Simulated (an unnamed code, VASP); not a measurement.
# Cross-check of ZnTePbO between VASP and the unnamed code, part 2 of 2

Aim: how closely do two programs agree when they are given the same cell, functional and k mesh? The cell is invented: As first built, before any earlier steps moved the atoms (in the runner's words): it takes the ZnCdTe2 structure with some of its atoms replaced by other elements, volume scaled by an estimate. It may not be a known or stable phase. The cell is taken from a series of VASP runs on this material, whose earlier steps may have relaxed, scaled or displaced it; both programs get it as it stands.

VASP 6.6.1 and the unnamed code.

So far: Set-up; VASP: band structure, BLYP.

## Step 3: unnamed code: band structure, BLYP

Level of this step: the unnamed code beside VASP: Kohn-Sham DFT, plane waves, BLYP (unnamed code).

The unnamed code runs on its default PAW (the set named soft_2) files.

The same cell, functional (in two slightly different forms), mesh and smearing now go to the unnamed code, which takes its cutoff from its data sets.

Contents of input.yaml:

```yaml
crystal:
  lattice:
    - [2.1688472546, 1.252184563, 6.767036444]
    - [-2.1688472546, 1.252184563, 6.767036444]
    - [0.0, -2.5043691261, 6.767036444]
  atoms:
    - { symbol: Pb, position: [0.0243430258, 0.0243430258, 0.0243430258] }
    - { symbol: Te, position: [0.8641109757, 0.8641109757, 0.8641109757] }
    - { symbol: Zn, position: [0.4802215922, 0.4802215922, 0.4802215922] }
    - { symbol: O, position: [0.3813244062, 0.3813244062, 0.3813244062] }
hamiltonian:
  xc: blyp
  pseudopotentials: { kind: paw }
kpoints:
  mp_grid: { grid: [6, 6, 6] }
  band_path:
    path:
      - [0.0, 0.0, 0.0]
      - [0.13333, 0.0, 0.0]
      - [0.3, 0.0, 0.0]
      - [0.46667, 0.0, 0.0]
      - [0.5, 0.0379, -0.0379]
      - [0.5, 0.10106, -0.10106]
      - [0.5, 0.16423, -0.16423]
      - [0.76911, 0.5, 0.23089]
      - [0.6656, 0.5, 0.3344]
      - [0.5621, 0.5, 0.4379]
      - [0.46667, 0.46667, 0.46667]
      - [0.3, 0.3, 0.3]
      - [0.13333, 0.13333, 0.13333]
      - [0.0, 0.0, 0.0]
      - [0.11492, 0.0, -0.11492]
      - [0.20685, 0.0, -0.20685]
      - [0.32176, 0.0, -0.32176]
      - [0.6242, 0.3758, 0.0]
      - [0.57245, 0.42755, 0.0]
      - [0.5207, 0.4793, 0.0]
      - [0.5207, 0.5207, 0.02527]
      - [0.57245, 0.57245, 0.08843]
      - [0.6242, 0.6242, 0.15159]
      - [0.6449, 0.6449, 0.21019]
      - [0.59315, 0.59315, 0.3137]
      - [0.5414, 0.5414, 0.4172]
      - [0.5, 0.0, 0.0]
      - [0.6035, 0.11492, 0.11492]
      - [0.707, 0.22983, 0.22983]
      - [0.81051, 0.34475, 0.34475]
    npoints: 1
scf:
  occupations: { method: fermi_dirac, width: 0.05 }
  n_extra_bands: 8
output:
  forces: true
  stress: true
  eigenvalues: true
  write_density: true
  write_potential: true
  elf: true
  volumetric_format: npy
```

Command:

```
dft run input.yaml --threads 2 --pin off --max-ram 4608MiB --backend cpu --events-out ev --progress --plain --runs-dir out
```

Numbers of over 12 decimals in the logs are rounded to 6 here.

The program printed:

```text
basis.fft_grid_basis auto: the FFT boxes are laid along the combinations [[1, -1, 0], [0, 1, 0], [0, -1, 1]] of the cell's own vectors, 4.338, 7.216 and 4.338 Å long. The dense box has 30×50×30 points. Along the cell's own vectors, as sized, it would have 50×50×50, 2.78 times as many. Of the 6 symmetry operations that the crystal satisfies within crystal.symmetry.tolerance (time reversal apart; of a slab, those that  [...]
scf.n_extra_bands = 8 over 24 filled bands (N_el = 48.0): the run solves 32 bands
Engine: dft, aarch64-unknown-linux-gnu
Pseudopotentials: kind: paw
Pseudopotential: Pb, paw, valence charge 14, recommended cutoff 420 eV (normal), Pb.paw
Pseudopotential: Te, paw, valence charge 16, recommended cutoff 420 eV (normal), Te.paw
Pseudopotential: Zn, paw, valence charge 12, recommended cutoff 420 eV (normal), Zn.paw
Pseudopotential: O, paw, valence charge 6, recommended cutoff 420 eV (normal), O.paw
Functional definition: BLYP
  parameter beta = 0.0042
  parameter a = 0.04918
  parameter b = 0.132
  parameter c = 0.2533
  parameter d = 0.349
  exchange = b88_x(beta = beta)
  correlation = lyp_c(a = a, b = b, c = c, d = d)
Crystal: 4 atoms, lattice volume = 110.267 Å³
Basis set: ecut = 420 eV, 2153 PW (Γ), FFT grids on a1−a2, a2, −a2+a3, exchange–correlation on 60×100×60 points (8 copies of the dense FFT grid, shifted against one another)
Bands: 32, of which v1, the nominal top of the filled ones, is band 24 counted from 1 (23 counted from 0)
Symmetry: 6 space group operations
Space group: R3m (ITA 160), of the structure as read, at distance tolerance 4.8e-5 Å
k-points: 32 of 216 (time reversal used)
Non-local potential: Pb, projectors of the file, l = 0: 2, l = 1: 2, l = 2: 2, l = 3: 2
Non-local potential: Te, projectors of the file, l = 0: 2, l = 1: 2, l = 2: 2, l = 3: 2
Non-local potential: Zn, projectors of the file, l = 0: 2, l = 1: 2, l = 2: 3, l = 3: 1
Non-local potential: O, projectors of the file, l = 0: 2, l = 1: 2, l = 2: 1
PAW form: soft (Blöchl's): semilocal exchange-correlation on the pseudo side does not see the compensation charge
PAW frozen core: Pb, regenerated for the run's functional, and the local potential with it (the file was generated under x = pbe(κ = 0.804, μ = 0.219515), c = pbe(β = 0.066725))
PAW frozen core: Te, regenerated for the run's functional, and the local potential with it (the file was generated under x = pbe(κ = 0.804, μ = 0.219515), c = pbe(β = 0.066725))
PAW frozen core: Zn, regenerated for the run's functional, and the local potential with it (the file was generated under x = pbe(κ = 0.804, μ = 0.219515), c = pbe(β = 0.066725))
PAW frozen core: O, regenerated for the run's functional, and the local potential with it (the file was generated under x = pbe(κ = 0.804, μ = 0.219515), c = pbe(β = 0.066725))
PAW one-centre angular grid: Pb, 590 points (default); XC on 64 Gauss nodes
PAW one-centre angular grid: Te, 590 points (default); XC on 64 Gauss nodes
PAW one-centre angular grid: Zn, 590 points (default); XC on 64 Gauss nodes
PAW one-centre angular grid: O, 110 points (default); XC on 64 Gauss nodes
Initial density: superposition of atomic densities (neutral atoms: chi_scale 0, normalization atom), corrected by the library's trained network
Initial wavefunctions: pseudopotential atomic-orbital guess
Functional: x = b88, c = lyp
SCF iter   1: F=—  HF=-22830.478174 eV  |F-HF|=—  |Δ(HF+E_count)|=         —  Δρ=1.10e-2  dr2=1.25e-1  ethr=1.77e-3  ⟨swp⟩=7.4  Hψ=5280  notcnv=0  defer=12
preconditioner: auto → Resta (q_TF=auto, 2.375 Å⁻¹)  ε∞=3.5  [insulator: Δε(μ)=1.443 eV  Ē_g=13.695 eV  σ=0.050 eV  W_gap=1.00  n_scr=28 (ndim 8)  ℏωp=21.8 eV  f_vac=0.125  D(μ)=0.00/eV (n_scr^D=0)  ε∞_Penn≈3.5]
SCF iter   2: F=—  HF=-22830.464847 eV  |F-HF|=—  |Δ(HF+E_count)|=   1.33e-2  Δρ=7.69e-3  dr2=6.31e-2  ethr=2.61e-4  ⟨swp⟩=2.6  Hψ=2094  notcnv=0  defer=70
SCF iter   3: F=—  HF=-22830.454594 eV  |F-HF|=—  |Δ(HF+E_count)|=   1.03e-2  Δρ=1.84e-3  dr2=3.36e-3  ethr=1.31e-4  ⟨swp⟩=2.0  Hψ=1326  notcnv=0  defer=70
SCF iter   4: F=—  HF=-22830.454259 eV  |F-HF|=—  |Δ(HF+E_count)|=   3.35e-4  Δρ=3.91e-4  dr2=2.76e-4  ethr=7.00e-6  ⟨swp⟩=2.5  Hψ=1854  notcnv=0  defer=70
SCF iter   5: F=—  HF=-22830.454254 eV  |F-HF|=—  |Δ(HF+E_count)|=   5.23e-6  Δρ=1.19e-4  dr2=2.34e-5  ethr=5.74e-7  ⟨swp⟩=2.0  Hψ=1370  notcnv=0  defer=70
SCF iter   6: F=—  HF=-22830.454290 eV  |F-HF|=—  |Δ(HF+E_count)|=   3.67e-5  Δρ=7.91e-5  dr2=4.50e-6  ethr=4.88e-8  ⟨swp⟩=2.0  Hψ=1370  notcnv=0  defer=70
SCF iter   7: F=—  HF=-22830.454290 eV  |F-HF|=—  |Δ(HF+E_count)|=   1.04e-7  Δρ=3.73e-5  dr2=1.06e-6  ethr=9.38e-9  ⟨swp⟩=2.0  Hψ=1326  notcnv=0  defer=70
SCF iter   8: F=—  HF=-22830.454290 eV  |F-HF|=—  |Δ(HF+E_count)|=  3.27e-11  Δρ=1.32e-5  dr2=1.56e-7  ethr=2.22e-9  ⟨swp⟩=2.0  Hψ=1309  notcnv=0  defer=70
SCF iter   9: F=-22830.454290 eV  HF=-22830.454290 eV  |F-HF|=3.56e-9  |Δ(HF+E_count)|=   1.56e-7  Δρ=3.99e-6  dr2=1.54e-8  ethr=2.08e-10  ⟨swp⟩=14.8  Hψ=8232  notcnv=0
SCF 1 converged in 9 iterations: F = -22830.454290 eV  dr2 = 1.54e-8
  greatest PAW one-centre occupation: 0.999 electrons in one spin orbital (limit 2), on the Te atom at site 1 (counted from 0), in its partial waves of l = 2
NSCF: frozen V_eff on 30 k-points
SCF converged after 9 iterations
Free energy (F): -22830.454290 eV
Harris-Foulkes:  -22830.454290 eV  (|F-HF|=3.56e-9)
Internal energy: -22830.454290 eV  (E = F + TS)
E sigma→0 (E₀):  -22830.454290 eV
Entropy (-TS):   -0.000000 eV (-0.000 meV/atom)
Fermi energy:    7.232968 eV
--- Per-component energies (eV) ---
  E_band       = -370.574765
  E_kinetic    = 770.918086
  E_local      = -5243.654229  (includes V_loc(G=0)·N_el)
  E_nonlocal   = 696.124351
  E_hartree    = 2458.667923
  E_xc         = -549.126427
  E_vxc        = -373.386005  (∫ρ·V_xc dr)
  E_paw        = -17114.422998  (= ΣΔE_a)
  E_vpaw       = -1137.912051  (= ΣTr[D̂ρ^β])
  E_aug_tail   = 0.001842  (compensation charges beyond the density's cutoff)
  E_ewald      = -3848.757998
  E_core_change = -0.204840  (= ΣΔE_core)
  E_smearing   = -0.000000  (= −TS)
  E_closure    = 0.000000  (closes the sum)
  Σ components = -22830.454290   (vs F -22830.454290, Δ=0.00e0)
--- Forces (eV/Å), atoms counted from 1 ---
  atom   1  Pb     0.00000000    -0.00000000     0.00876233
  atom   2  Te     0.00000000     0.00000000    -0.00789075
  atom   3  Zn     0.00000000     0.00000000    -0.05141886
  atom   4  O      0.00000000    -0.00000000     0.05059431
  max |Σ_I F_I| component: 4.70e-5 eV/Å
--- Stress (GPa, compression-positive) ---
       -0.133744       0.000000       0.000000
        0.000000      -0.133744       0.000000
       -0.000000       0.000000      -0.252440
  P = ⅓ Tr σ = -0.1733 GPa (-1.733 kbar)
--- Band table (eV; the first three rows and the last of 32) ---
  k-point 0: bands = [... 20 lower, 4.0826, 5.3832, 6.5306, 6.5306, 8.6669, 10.1656, 10.5068, 10.5068, ... 4 higher]
  k-point 1: bands = [... 20 lower, 4.1743, 5.2278, 5.4264, 6.2227, 9.4228, 9.7722, 10.2519, 10.6815, ... 4 higher]
  k-point 2: bands = [... 20 lower, 3.6734, 4.5025, 5.6078, 5.7213, 8.7119, 9.5604, 10.0419, 10.9858, ... 4 higher]
  k-point 31: bands = [... 20 lower, 4.1035, 5.2972, 6.4502, 6.4502, 8.2107, 9.1631, 10.6882, 10.6882, ... 4 higher]
```

The job ended after 9.5 s (2 threads of Arm Neoverse V2, shared host; peak memory 0.43 GiB; 19 s of CPU time).

## Step 4: Side by side

Known differences besides the potentials themselves: the data sets hold 48 valence electrons in the unnamed code (default PAW (the set named soft_2) files) and 38 in VASP; the cutoff is 420 eV in the unnamed code and 520 eV in VASP; the unnamed code makes its cores anew for this functional, VASP keeps those of its PBE data sets; VASP leaves aspherical gradient terms in its spheres out (LASPH is not set), the unnamed code keeps them; VASP's log shows a relativistic correction to its local exchange, the unnamed code's none. Total energies have different zeros and are not compared.

The two programs side by side:

```
                                        quantity  unnamed  VASP  difference
                                  pressure (GPa)   -0.17  -0.01       -0.16
pressure without the unnamed code's Pulay correction (GPa)   -0.34  -0.01       -0.33
                   gap over the path points (eV)   1.363  1.365      -0.002
```

Levels at points of the path, from each program's valence-band top (eV; 4 filled, then empty):

```
k (reciprocal lattice)                                 unnamed                                    VASP
     0.000 0.000 0.000    -2.45 -1.15 0.00 0.00 2.14 3.63 3.98    -2.44 -1.15 0.00 0.00 2.16 3.65 3.98
     0.133 0.000 0.000  -2.36 -1.22 -0.88 -0.21 2.88 3.28 3.76  -2.35 -1.22 -0.88 -0.21 2.90 3.28 3.77
     0.300 0.000 0.000  -2.81 -1.91 -1.01 -0.72 2.30 3.08 3.60  -2.81 -1.91 -1.01 -0.73 2.30 3.08 3.61
     0.467 0.000 0.000  -2.79 -2.53 -1.01 -0.64 1.92 2.95 3.16  -2.79 -2.53 -1.02 -0.63 1.92 2.94 3.16
    0.500 0.038 -0.038  -2.62 -2.58 -1.17 -0.59 1.97 3.08 3.20  -2.62 -2.58 -1.17 -0.57 1.97 3.08 3.20
    0.500 0.101 -0.101  -2.66 -2.33 -1.59 -0.46 2.33 2.88 3.18  -2.67 -2.33 -1.59 -0.44 2.34 2.88 3.18
    0.500 0.164 -0.164  -2.65 -2.23 -1.62 -0.43 2.17 2.71 3.15  -2.66 -2.23 -1.62 -0.42 2.18 2.72 3.15
     0.769 0.500 0.231  -2.38 -2.17 -1.49 -0.55 1.68 2.56 3.85  -2.38 -2.17 -1.50 -0.54 1.68 2.56 3.85
     0.666 0.500 0.334  -2.30 -1.78 -1.03 -0.77 1.66 2.67 4.01  -2.30 -1.79 -1.03 -0.76 1.66 2.68 4.02
     0.562 0.500 0.438  -2.41 -1.16 -0.67 -0.21 1.75 3.08 3.72  -2.41 -1.15 -0.67 -0.21 1.76 3.09 3.73
```

At this near-relaxed geometry the largest component of a force difference is 54 meV/Å. Among the levels compared at these points, filled levels agree within 15 meV and empty ones within 23 meV. The unnamed code's pressure holds a Pulay correction of 0.17 GPa; VASP's holds none.

## Step 5: Further runs

Further runs change the set-up of one program: the unnamed code's method, potentials or start, or VASP's data sets, cutoff or form of LDA. The table gives the unnamed code less VASP for each quantity, since a change that brings one quantity closer may part another.

```
                                        run  r.m.s. force difference (meV/Å)  pressure (GPa)  gap over the path points (eV)  pressure without the unnamed code's Pulay correction (GPa)
                                   as above                               20           -0.16                        -0.0019                                             -0.33
                       cores kept as stored                               20           -0.16                        -0.0015                                             -0.33
   unnamed's larger PAW set (cutoff 900 eV)                               18           -0.14                        -9.0e-4
norm-conserving potentials (cutoff 1240 eV)                               25           -0.25                         -0.011
```

Wall times of the further runs, in the table's order: the unnamed code 8.4 s, the unnamed code 32 s and the unnamed code 63 s, on 2 threads of Arm Neoverse V2, shared host.

## Step 6: VASP: single point, BLYP

A single point gives forces, pressure and levels at one fixed geometry, so differences don't come from the geometry; what else differs is listed under the comparison.

Contents of INCAR:

```
SYSTEM = ZnTePbO
PREC = Accurate
ENCUT = 520
EDIFF = 1E-06
NELM = 100
ISMEAR = -5
SIGMA = 0.05
LREAL = .FALSE.
ALGO = Normal
GGA = B5
ALDAX = 1
AGGAX = 1
AGGAC = 1
ALDAC = 0
NBANDS = 33
LORBIT = 11
LWAVE = .FALSE.
LCHARG = .FALSE.
KPAR = 2
NEDOS = 2001
```

Contents of POSCAR:

```
ZnTePbO
1.0
    2.1688472546      1.2521845630      6.7670364440
   -2.1688472546      1.2521845630      6.7670364440
    0.0000000000     -2.5043691261      6.7670364440
Pb Te Zn O
1 1 1 1
Direct
    0.0243430258      0.0243430258      0.0243430258
    0.8641109757      0.8641109757      0.8641109757
    0.4802215922      0.4802215922      0.4802215922
    0.3813244062      0.3813244062      0.3813244062
```

Contents of KPOINTS:

```
Automatic mesh
0
Gamma
9 9 9
0 0 0
```

Potentials, in the order of the species: Pb_d, Te, Zn and O (PBE family, release 64).

Command:

```
mpirun -np 2 vasp_std
```

The program printed:

```text
[banner, memory and clock lines left out]
running    2 mpi-ranks, on    1 nodes
[...]
[... a notice as in an earlier step ...]

 LDA part: xc-table for (Slater(with rela. corr.)+VWN5), standard interpolation
 POSCAR, INCAR and KPOINTS ok, starting setup
[...]
entering main loop
       N       E                     dE             d eps       ncg     rms          rms(c)
DAV:   1     0.340626579267E+03    0.34063E+03   -0.16024E+04  5610   0.122E+03
DAV:   2     0.233561304637E+02   -0.31727E+03   -0.29652E+03  5683   0.327E+02
DAV:   3    -0.156864359210E+02   -0.39043E+02   -0.38291E+02  6825   0.121E+02
DAV:   4    -0.171610513745E+02   -0.14746E+01   -0.14709E+01  6635   0.247E+01
[...]
DAV:  14    -0.139252116871E+02   -0.27389E-05   -0.53799E-06  5861   0.156E-02    0.163E-02
DAV:  15    -0.139252078966E+02    0.37905E-05   -0.13609E-05  7927   0.300E-02    0.222E-03
DAV:  16    -0.139252080382E+02   -0.14164E-06   -0.19382E-06  5291   0.747E-03
   1 F= -.13925208E+02 E0= -.13925208E+02  d E =0.000000E+00
```

OUTCAR, selected parts (step 6):

```text
  Total       -0.0222604     -0.0222604      0.0031348      0.0000000     -0.0000000      0.0000000
  in kB       -0.3234413     -0.3234413      0.0455483      0.0000000     -0.0000000      0.0000000
  external PRESSURE =      -0.2004448 kB  Pullay stress =       0.0000000 kB

 POSITION                                       TOTAL-FORCE (eV/Angst)
 -----------------------------------------------------------------------------------
      0.00000     -0.00000      0.49419         0.000000     -0.000000      0.010639
      0.00000     -0.00000     17.54241         0.000000     -0.000000      0.002193
      0.00000     -0.00000      9.74903         0.000000      0.000000     -0.007943
      0.00000     -0.00000      7.74131         0.000000      0.000000     -0.004889
 -----------------------------------------------------------------------------------
    total drift:                               -0.000000     -0.000000      0.001712

  FREE ENERGIE OF THE ION-ELECTRON SYSTEM (eV)
  ---------------------------------------------------
  free  energy   TOTEN  =       -13.9252080382 eV

  energy  without entropy=      -13.9252080382  energy(sigma->0) =      -13.92520804

[... 1 part as in an earlier step ...]

[... 2 further parts left out ...]
[key lines of the parts left out:]
E-fermi :   3.3675
```

The run ends at a pressure of -0.02 GPa, with forces up to 0.011 eV/Å.

## Step 7: unnamed code: single point, BLYP

The same cell, functional (in two slightly different forms), mesh and smearing now go to the unnamed code, which takes its cutoff from its data sets.

The cell is taken from a series of VASP runs on this material, whose earlier steps may have relaxed, scaled or displaced it; both programs get it as it stands.

input.yaml, the sections that differ from step 3:

```yaml
kpoints:
  mp_grid: { grid: [9, 9, 9] }
scf:
  occupations: { method: tetrahedron }
output:
  forces: true
  stress: true
  write_density: true
  write_potential: true
  elf: true
  volumetric_format: npy
# crystal, hamiltonian: as in step 3
```

Command:

```
dft run input.yaml --threads 2 --pin off --max-ram 4608MiB --backend cpu --events-out ev --progress --plain --runs-dir out
```

The program printed:

```text
Warning: output.forces, output.stress, relax.cell or npt_langevin: where a Kohn–Sham band that disperses or a degenerate level is filled in part under the method tetrahedron, the forces or the stress that this run publishes need not agree with its energy (scf.occupations.method in the input reference, under Limitations); prefer a smearing scheme for the forces or the stress
[...]
k-point 0: bands = [... 20 lower, 4.0834, 5.3829, 6.5279, 6.5279, 8.6662, 10.1650, 10.5073, 10.5073, ... 1 higher]
  k-point 1: bands = [... 20 lower, 4.1591, 5.3314, 5.8393, 6.3774, 9.2860, 9.8923, 10.3264, 10.5909, ... 1 higher]
  k-point 2: bands = [... 20 lower, 4.0484, 4.9325, 5.3721, 6.0431, 9.1758, 9.7566, 10.2407, 10.7877, ... 1 higher]
  k-point 84: bands = [... 20 lower, 4.1073, 5.3786, 5.8249, 6.3207, 8.2854, 9.6150, 10.2523, 10.7698, ... 1 higher]
[key lines of the parts left out:]
SCF converged after 7 iterations
Free energy (F): -22830.458534 eV
Fermi energy:    6.527894 eV
P = ⅓ Tr σ = -0.1845 GPa (-1.845 kbar)
```

Elapsed: 14 s, on 2 threads; peak memory 0.52 GiB; 28 s of CPU time.

The run ends at a pressure of -0.18 GPa, with forces up to 0.050 eV/Å.

## Step 8: Comparison

Compared:

```
                                        quantity  unnamed  VASP  difference
                                  pressure (GPa)   -0.18  -0.02       -0.16
pressure without the unnamed code's Pulay correction (GPa)   -0.35  -0.02       -0.33
                          gap on the k mesh (eV)   1.381  1.383      -0.002
```

At this near-relaxed geometry the largest component of a force difference is 54 meV/Å. A gap on the mesh is an upper bound, since the band edges may lie between its points; neither run holds spin-orbit coupling, which can move the band edges of a compound of Pb. The unnamed code's pressure holds a Pulay correction of 0.17 GPa; VASP's holds none.

## Step 9: Other set-ups

Further runs change the set-up of one program: the unnamed code's method, potentials or start, or VASP's data sets, cutoff or form of LDA. The table gives the unnamed code less VASP for each quantity, since a change that brings one quantity closer may part another.

```
                                    run  r.m.s. force difference (meV/Å)  pressure (GPa)  gap on the k mesh (eV)  pressure without the unnamed code's Pulay correction (GPa)
                               as above                               20           -0.16                 -0.0019                                             -0.33
                   cores kept as stored                               20           -0.16                 -0.0016                                             -0.33
The unnamed code's larger PAW set (cutoff 900 eV)                               18           -0.14                 -9.5e-4
```

Wall times of the further runs, in the table's order: the unnamed code 13 s and the unnamed code 55 s, on 2 threads of Arm Neoverse V2, shared host.

## Step 10: Summary of results

| Property | Result |
| --- | --- |
| r.m.s. force difference (band structure, BLYP) | 20 meV/Å |
| r.m.s. force difference (single point, BLYP) | 20 meV/Å |

What this shows: The r.m.s. force difference is 20 meV/Å (single point, BLYP), beyond the 12 meV/Å picked in this series as the mark of a large difference. Band structure, BLYP, the unnamed code's larger PAW set (cutoff 900 eV): the difference in gap over the path points goes from -0.0019 to -9.0e-4 eV. Band structure, BLYP, norm-conserving potentials (cutoff 1240 eV): the difference in pressure goes from -0.16 to -0.25 GPa; the difference in gap over the path points goes from -0.0019 to -0.011 eV. Single point, BLYP, the unnamed code's larger PAW set (cutoff 900 eV): the difference in gap on the k mesh goes from -0.0019 to -9.5e-4 eV. 1 further run of this series is not shown here. Such differences can come from data sets, numerical settings and the points named under the comparisons, not from the functional's error against experiment.

[Lines on the potential files, build, host, timing and source positions are cut from VASP's logs without a mark.]

[Logs are printed without paths, hosts, clocks, repeated set-up lines and the standing remarks that a program may print on its own settings, such as how far it seeks lower states.]

[Hosts, paths, dates, database ids (printed as entryN), source tags and the programs' standing remarks are cut or masked in the printed files.]
